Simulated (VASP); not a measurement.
# HgPd (P4/mmm) in VASP: notebook

The runs below take HgPd through single point, with PBEsol.

Everything below comes from runs of VASP 6.6.1. Logs are shortened: lines on timing, memory, paths and dates and some standing lists are left out, and cuts for length are marked.

### Step 1. The cell of the first run

It takes space group P4/mmm (No. 123, tetragonal). Conventional cell: a = 3.070 Å, b = 3.070 Å, c = 3.741 Å, α = 90.00°, β = 90.00°, γ = 90.00°. Hg (site symmetry 4/mmm) has 8 Pd at 2.87 Å and 6 Hg at 3.07 to 3.74 Å within 3.8 Å. Pd (site symmetry 4/mmm) has 8 Hg at 2.87 Å and 6 Pd at 3.07 to 3.74 Å within 3.8 Å.

### Step 2. Single point, PBEsol (17.63 Å³/atom)

Contents of INCAR:

```
PREC     = Accurate       # precision mode
ENCUT    = 520            # plane-wave cutoff, eV
EDIFF    = 1E-7           # SCF threshold, eV
ISMEAR   = -1             # smearing method
SIGMA    = 0.05           # smearing width, eV
LREAL    = False          # projectors in reciprocal space
LASPH    = True           # aspherical terms in the spheres
NELM     = 100            # most SCF steps
ALGO     = Normal         # electronic algorithm
ISIF     = 2              # what is computed and relaxed
LWAVE    = False          # write WAVECAR
LCHARG   = False          # write CHGCAR
GGA      = PS             # functional
NBANDS   = 18             # bands
```

Contents of KPOINTS:

```
regular mesh
0
Gamma
  11 11 9
```

Contents of POSCAR:

```
HgPd
1.0
    3.0698249267      0.0000000000      0.0000000000
    0.0000000000      3.0698249267      0.0000000000
    0.0000000000      0.0000000000      3.7405845189
Hg Pd
1 1
Direct
    0.0000000000      0.0000000000      0.0000000000
    0.5000000000      0.5000000000      0.5000000000
```

Potentials or basis: VASP PAW PBE potentials, release 64 (Hg, Pd).

Run with:

```console
$ cat potpaw_PBE.64/Hg/POTCAR potpaw_PBE.64/Pd/POTCAR > POTCAR
$ mpirun -np 1 vasp_std > vasp.out
```

OUTCAR:

```text
PREC = Accurate
   ENCUT = 520
   EDIFF = 1E-7
   ISMEAR = -1
   LREAL = False
   LASPH = True
   NELM = 100
   ISIF = 2
   GGA = PS

 ion  position               nearest neighbor table
   1  0.000  0.000  0.000-   2 2.87   2 2.87   2 2.87   2 2.87   2 2.87   2 2.87   2 2.87   2 2.87

   2  0.500  0.500  0.500-   1 2.87   1 2.87   1 2.87   1 2.87   1 2.87   1 2.87   1 2.87   1 2.87

  LATTYP: Found a simple tetragonal cell.
 ALAT       =     3.0698249267
 C/A-ratio  =     1.2185009270

  Lattice vectors:

 A1 = (   3.0698249267,   0.0000000000,   0.0000000000)
 A2 = (   0.0000000000,   3.0698249267,   0.0000000000)
 A3 = (   0.0000000000,   0.0000000000,   3.7405845189)

Analysis of symmetry for initial positions (statically):
=====================================================================
 Subroutine PRICEL returns:
 Original cell was already a primitive cell.

 Routine SETGRP: Setting up the symmetry group for a
 simple tetragonal supercell.

 Subroutine GETGRP returns: Found 16 space group operations
 (whereof 16 operations were pure point group operations)
 out of a pool of 16 trial point group operations.

The static configuration has the point symmetry D_4h.

Analysis of symmetry for dynamics (positions and initial velocities):
=====================================================================
 Subroutine PRICEL returns:
 Original cell was already a primitive cell.

 Routine SETGRP: Setting up the symmetry group for a
 simple tetragonal supercell.

 Subroutine GETGRP returns: Found 16 space group operations
 (whereof 16 operations were pure point group operations)
 out of a pool of 16 trial point group operations.

The dynamic configuration has the point symmetry D_4h.

 Subroutine INISYM returns: Found 16 space group operations
 (whereof 16 operations are pure point group operations),
 and found     1 'primitive' translations

----------------------------------------------------------------------------------------

                                     Primitive cell

  volume of cell :      35.2506

  direct lattice vectors                    reciprocal lattice vectors
     3.069824927  0.000000000  0.000000000     0.325751476  0.000000000  0.000000000
     0.000000000  3.069824927  0.000000000     0.000000000  0.325751476  0.000000000
     0.000000000  0.000000000  3.740584519     0.000000000  0.000000000  0.267337897

  length of vectors
     3.069824927  3.069824927  3.740584519     0.325751476  0.325751476  0.267337897

  position of ions in fractional coordinates (direct lattice)
     0.000000000  0.000000000  0.000000000
     0.500000000  0.500000000  0.500000000

  ion indices of the primitive-cell ions
   primitive index   ion index
                 1           1
                 2           2

----------------------------------------------------------------------------------------

 KPOINTS: regular mesh

Automatic generation of k-mesh.
 Grid dimensions read from file:
 generate k-points for:   11   11    9

 Generating k-lattice:

  Cartesian coordinates                     Fractional coordinates (reciprocal lattice)
     0.029613771  0.000000000  0.000000000     0.090909091  0.000000000  0.000000000
     0.000000000  0.029613771  0.000000000     0.000000000  0.090909091  0.000000000
     0.000000000  0.000000000  0.029704211     0.000000000  0.000000000  0.111111111

  Length of vectors
     0.029613771  0.029613771  0.029704211

  Shift w.r.t. Gamma in fractional coordinates (k-lattice)
     0.000000000  0.000000000  0.000000000

 Subroutine IBZKPT returns following result:
 ===========================================

 Found    105 irreducible k-points:

 Following reciprocal coordinates:
            Coordinates               Weight
  0.000000  0.000000  0.000000      1.000000
  0.090909  0.000000  0.000000      4.000000
  0.181818  0.000000  0.000000      4.000000
  0.272727  0.000000  0.000000      4.000000
  0.363636  0.000000  0.000000      4.000000
  0.454545  0.000000  0.000000      4.000000
[... 16 lines left out ...]
  0.090909  0.000000  0.111111      8.000000
  0.181818  0.000000  0.111111      8.000000
 [... further k-points ...]
   k-points           NKPTS =    105   k-points in BZ     NKDIM =    105   number of bands    NBANDS=     18
   number of dos      NEDOS =    301   number of ions     NIONS =      2
   total plane-waves  NPLWV =  16128
   dimension x,y,z NGX =    24 NGY =   24 NGZ =   28
   dimension x,y,z NGXF=    48 NGYF=   48 NGZF=   56
   ions per type =               1   1
   NGX,Y,Z   is equivalent  to a cutoff of  13.00, 13.00, 12.44 a.u.
   NGXF,Y,Z  is equivalent  to a cutoff of  25.99, 25.99, 24.89 a.u.
 SYSTEM =  unknown system
   PREC   = accura    normal or accurate (medium, high low for compatibility)
   ISTART =      0    job   : 0-new  1-cont  2-samecut
   ICHARG =      2    charge: 1-file 2-atom 10-const
   ISPIN  =      1    spin polarized calculation?
   LNONCOLLINEAR =      F non collinear calculations
   LSORBIT =      F    spin-orbit coupling
   LASPH  =      T    aspherical Exc in radial PAW
   ENCUT  =  520.0 eV  38.22 Ry    6.18 a.u.   5.71  5.71  6.96*2*pi/ulx,y,z
   NELM   =    100;   NELMIN=  2; NELMDL= -5     # of ELM steps
   EDIFF  = 0.1E-06   stopping-criterion for ELM
   LREAL  =      F    real-space projection
   EDIFFG = 0.1E-05   stopping-criterion for IOM
   NSW    =      0    number of steps for IOM
   IBRION =     -1    ionic relax: 0-MD 1-quasi-New 2-CG
   NFREE  =      0    steps in history (QN), initial steepest desc. (CG)
   ISIF   =      2    stress and relaxation
   ISYM   =      2    0-nonsym 1-usesym 2-fastsym
   POTIM  = 0.5000    time-step for ionic-motion
   TEBEG  =    0.0;   TEEND  =   0.0 temperature during run
   PSTRESS=    0.0 pullay stress
   NELECT =      22.0000    total number of electrons
   NUPDOWN=      -1.0000    fix difference up-down
   EMIN   =  10.00;   EMAX   =-10.00  energy-range for DOS
   EFERMI =   0.00;   METHOD = LEGACY
   ISMEAR =    -1;   SIGMA  =   0.05  broadening in eV -4-tet -1-fermi 0-gaus
   EFERMI_NEDOS =   21; number of points for ismear=-14 and -15
   IALGO  =     38    algorithm
   IMIX   =      4    mixing-type and parameters
     AMIX     =   0.40;   BMIX     =  1.00
     AMIX_MAG =   1.60;   BMIX_MAG =  1.00
  volume/ion in A,a.u.               =      17.63       118.94
  Fermi-wavevector in a.u.,A,eV,Ry     =   1.399029  2.643782 26.630454  1.957283
  Thomas-Fermi vector in A             =   2.522129
   LORBIT       =      0    0 simple, 1 ext, 2 COOP (PROOUT), +10 PAW based schemes
   GGA     = PS    functional components
   LHFCALC =     F    Hartree Fock is set to
   AEXX    =    0.0000 exact exchange contribution
   IVDW    =     0    specifies the selected vdW correction
   LEPSILON=     F    determine dielectric tensor
   LRPA    =     F    only Hartree local field effects (RPA)
 non-spin polarized calculation
  energy-cutoff  :      520.00
  volume of cell :       35.25
 maximum number of plane-waves:       966
 NGX is ok and might be reduce to    24
   NGX = 11   NGY = 11   NGZ = 13

 number of electron      22.0000001 magnetization

 Free energy of the ion-electron system (eV)
  ---------------------------------------------------
  ext. energy  EPLUGINS =         0.00000000
  ---------------------------------------------------
  free energy    TOTEN  =        -6.97261138 eV

  energy without entropy =       -6.96824367  energy(sigma->0) =       -6.97042753

 E-fermi :   6.2915     XC(G=0): -12.5016

 val. band max:        6.2655371046   @ k =   0.1818   0.0909   0.3333
 cond. band min:       6.3084427280   @ k =   0.0000   0.0000   0.2222
 fundamental gap:      0.0429056234
 Fermi energy:         6.2915116420

 k-point     1 :       0.0000    0.0000    0.0000
  band No.  band energies     occupation
      1      -3.1555      2.00000
      2      -2.0335      2.00000
      3      -1.7415      2.00000
      4      -0.5561      2.00000
      5      -0.5561      2.00000
      6      -0.1172      2.00000
[... 10 lines left out ...]
     17      21.8736      0.00000
     18      22.1421      0.00000

 k-point     2 :       0.0909    0.0000    0.0000
  band No.  band energies     occupation
      1      -2.9932      2.00000
      2      -1.9611      2.00000
      3      -1.6863      2.00000
      4      -0.6059      2.00000
      5      -0.5336      2.00000
      6      -0.1627      2.00000
[... 10 lines left out ...]
     17      21.9985      0.00000
     18      22.7054      0.00000

 k-point     3 :       0.1818    0.0000    0.0000
  band No.  band energies     occupation
      1      -2.5606      2.00000
      2      -1.7362      2.00000
      3      -1.5104      2.00000
      4      -0.7372      2.00000
      5      -0.4718      2.00000
      6      -0.2829      2.00000
[... 10 lines left out ...]
     17      22.0884      0.00000
     18      22.1824      0.00000

 k-point     4 :       0.2727    0.0000    0.0000
  band No.  band energies     occupation
      1      -2.1003      2.00000
      2      -1.3978      2.00000
      3      -1.0404      2.00000
      4      -0.9043      2.00000
      5      -0.4358      2.00000
      6      -0.3879      2.00000
[... 375 lines left out ...]
      4      -0.5457      2.00000
      5      -0.5457      2.00000
      6      -0.1077      2.00000
[... 10 lines left out ...]
     17      21.8104      0.00000
     18      22.1821      0.00000

 k-point    23 :       0.0909    0.0000    0.1111
  band No.  band energies     occupation
      1      -2.8678      2.00000
      2      -1.9387      2.00000
      3      -1.6037      2.00000
      4      -0.5961      2.00000
      5      -0.5300      2.00000
      6      -0.1536      2.00000
[... 10 lines left out ...]
     17      21.8121      0.00000
     18      22.7244      0.00000

 k-point    24 :       0.1818    0.0000    0.1111
  band No.  band energies     occupation
      1      -2.4649      2.00000
      2      -1.6990      2.00000
      3      -1.4434      2.00000
      4      -0.7217      2.00000
      5      -0.4919      2.00000
      6      -0.2700      2.00000
[... 10 lines left out ...]
     17      21.2768      0.00000
     18      22.6971      0.00000

 [... further k-points ...]

------------------------ aborting loop because EDIFF is reached ----------------------------------------

  FORCE on cell =-STRESS in cart. coord.  units (eV):
  Direction    XX          YY          ZZ          XY          YZ          ZX
  --------------------------------------------------------------------------------------
  -------------------------------------------------------------------------------------
  Total       -0.9952959     -0.9952959     -0.8200444      0.0000000     -0.0000000     -0.0000000
  in kB      -45.2372391    -45.2372391    -37.2718790      0.0000000     -0.0000000     -0.0000000
  external PRESSURE =     -42.5821190 kB  Pullay stress =       0.0000000 kB

 VOLUME and BASIS-vectors are now :
 -----------------------------------------------------------------------------
  energy-cutoff  :      520.00
  volume of cell :       35.25
      direct lattice vectors                 reciprocal lattice vectors
     3.069824927  0.000000000  0.000000000     0.325751476  0.000000000  0.000000000
     0.000000000  3.069824927  0.000000000     0.000000000  0.325751476  0.000000000
     0.000000000  0.000000000  3.740584519     0.000000000  0.000000000  0.267337897

 POSITION                                       TOTAL-FORCE (eV/Angst)
 -----------------------------------------------------------------------------------
      0.00000      0.00000      0.00000         0.000000      0.000000      0.000000
      1.53491      1.53491      1.87029         0.000000      0.000000      0.000000
 -----------------------------------------------------------------------------------
    total drift:                                0.000000      0.000000     -0.000000

  FREE ENERGIE OF THE ION-ELECTRON SYSTEM (eV)
  ---------------------------------------------------
  free  energy   TOTEN  =        -6.9726113801 eV

  energy  without entropy=       -6.9682436733  energy(sigma->0) =       -6.97042753
```

Run time: 17 s. Hardware: 1 thread of Intel Xeon 6975P-C (Granite Rapids), shared host; peak memory 0.19 GiB.

What came out:

```
Free energy            : -6.9726 eV
Pressure               : -4.3 GPa
Band gap on the k mesh : zero (bands 11 and 12 overlap by 3.07 eV)
```

Levels at points of the mesh, in eV from the Fermi level:
| k point | band 7 | band 8 | band 9 | band 10 | band 11 | band 12 | band 13 | band 14 | band 15 | band 16 |
| --- | --- | --- | --- | --- | --- | --- | --- | --- | --- | --- |
| (0.00, 0.00, 0.00) | -3.20 | -2.63 | -1.47 | -1.47 | -1.33 | 2.68 | 7.99 | 7.99 | 8.09 | 14.46 |

Caveat: the cell stands under tension; the PAW data sets were made with another functional, which shifts forces and pressure a little; spin-orbit coupling is left out, which moves the levels of the heavy elements.

### Step 3. Single point, PBEsol (17.96 Å³/atom)

This run uses another cell than the first one, of 17.96 Å³/atom.

Contents of INCAR:

```
SYSTEM = HgPd
PREC = Accurate
ENCUT = 520
EDIFF = 1E-6
ISMEAR = -1
SIGMA = 0.05
LREAL = .False.
LASPH = .True.
NELM = 80
ALGO = Normal
ISIF = 2
LWAVE = .False.
LCHARG = .False.
GGA = PS
NBANDS = 18
```

Contents of KPOINTS:

```
Automatic mesh
0
Gamma
  11 11 9
  0 0 0
```

Contents of POSCAR:

```
HgPd
1.0
    3.0893784789      0.0000000000      0.0000000000
    0.0000000000      3.0893784789      0.0000000000
    0.0000000000      0.0000000000      3.7644105404
Hg Pd
1 1
Direct
    0.0000000000      0.0000000000      0.0000000000
    0.5000000000      0.5000000000      0.5000000000
```

Potentials or basis: VASP PAW PBE potentials, release 64 (Hg, Pd).

Run with:

```console
$ cat potpaw_PBE.64/Hg/POTCAR potpaw_PBE.64/Pd/POTCAR > POTCAR
$ mpirun -np 1 vasp_std > vasp.out
```

It took 15 s on 1 thread of Intel Xeon 6975P-C (Granite Rapids), shared host; peak memory 0.2 GiB.

It converged, with:

| Property | Result |
| --- | --- |
| Free energy | -6.9504 eV |
| Pressure | -6.4 GPa |
| Band gap on the k mesh | zero (bands 11 and 12 overlap by 2.96 eV) |

Stress tensor (GPa, compression positive):
```
-6.69  0.00  0.00
 0.00 -6.69  0.00
 0.00  0.00 -5.92
```

Levels at points of the mesh, in eV from the Fermi level:
```tsv
k point	band 8	band 9	band 10	band 11	band 12	band 13	band 14	band 15
(0.00, 0.00, 0.00)	-2.59	-1.46	-1.46	-1.31	2.68	7.90	7.92	7.92
```

Caveat: the cell stands under tension; the PAW data sets were made with another functional, which shifts forces and pressure a little; spin-orbit coupling is left out, which moves the levels of the heavy elements.

The gap in the log of VASP goes by the Fermi energy; the results here count the filled bands.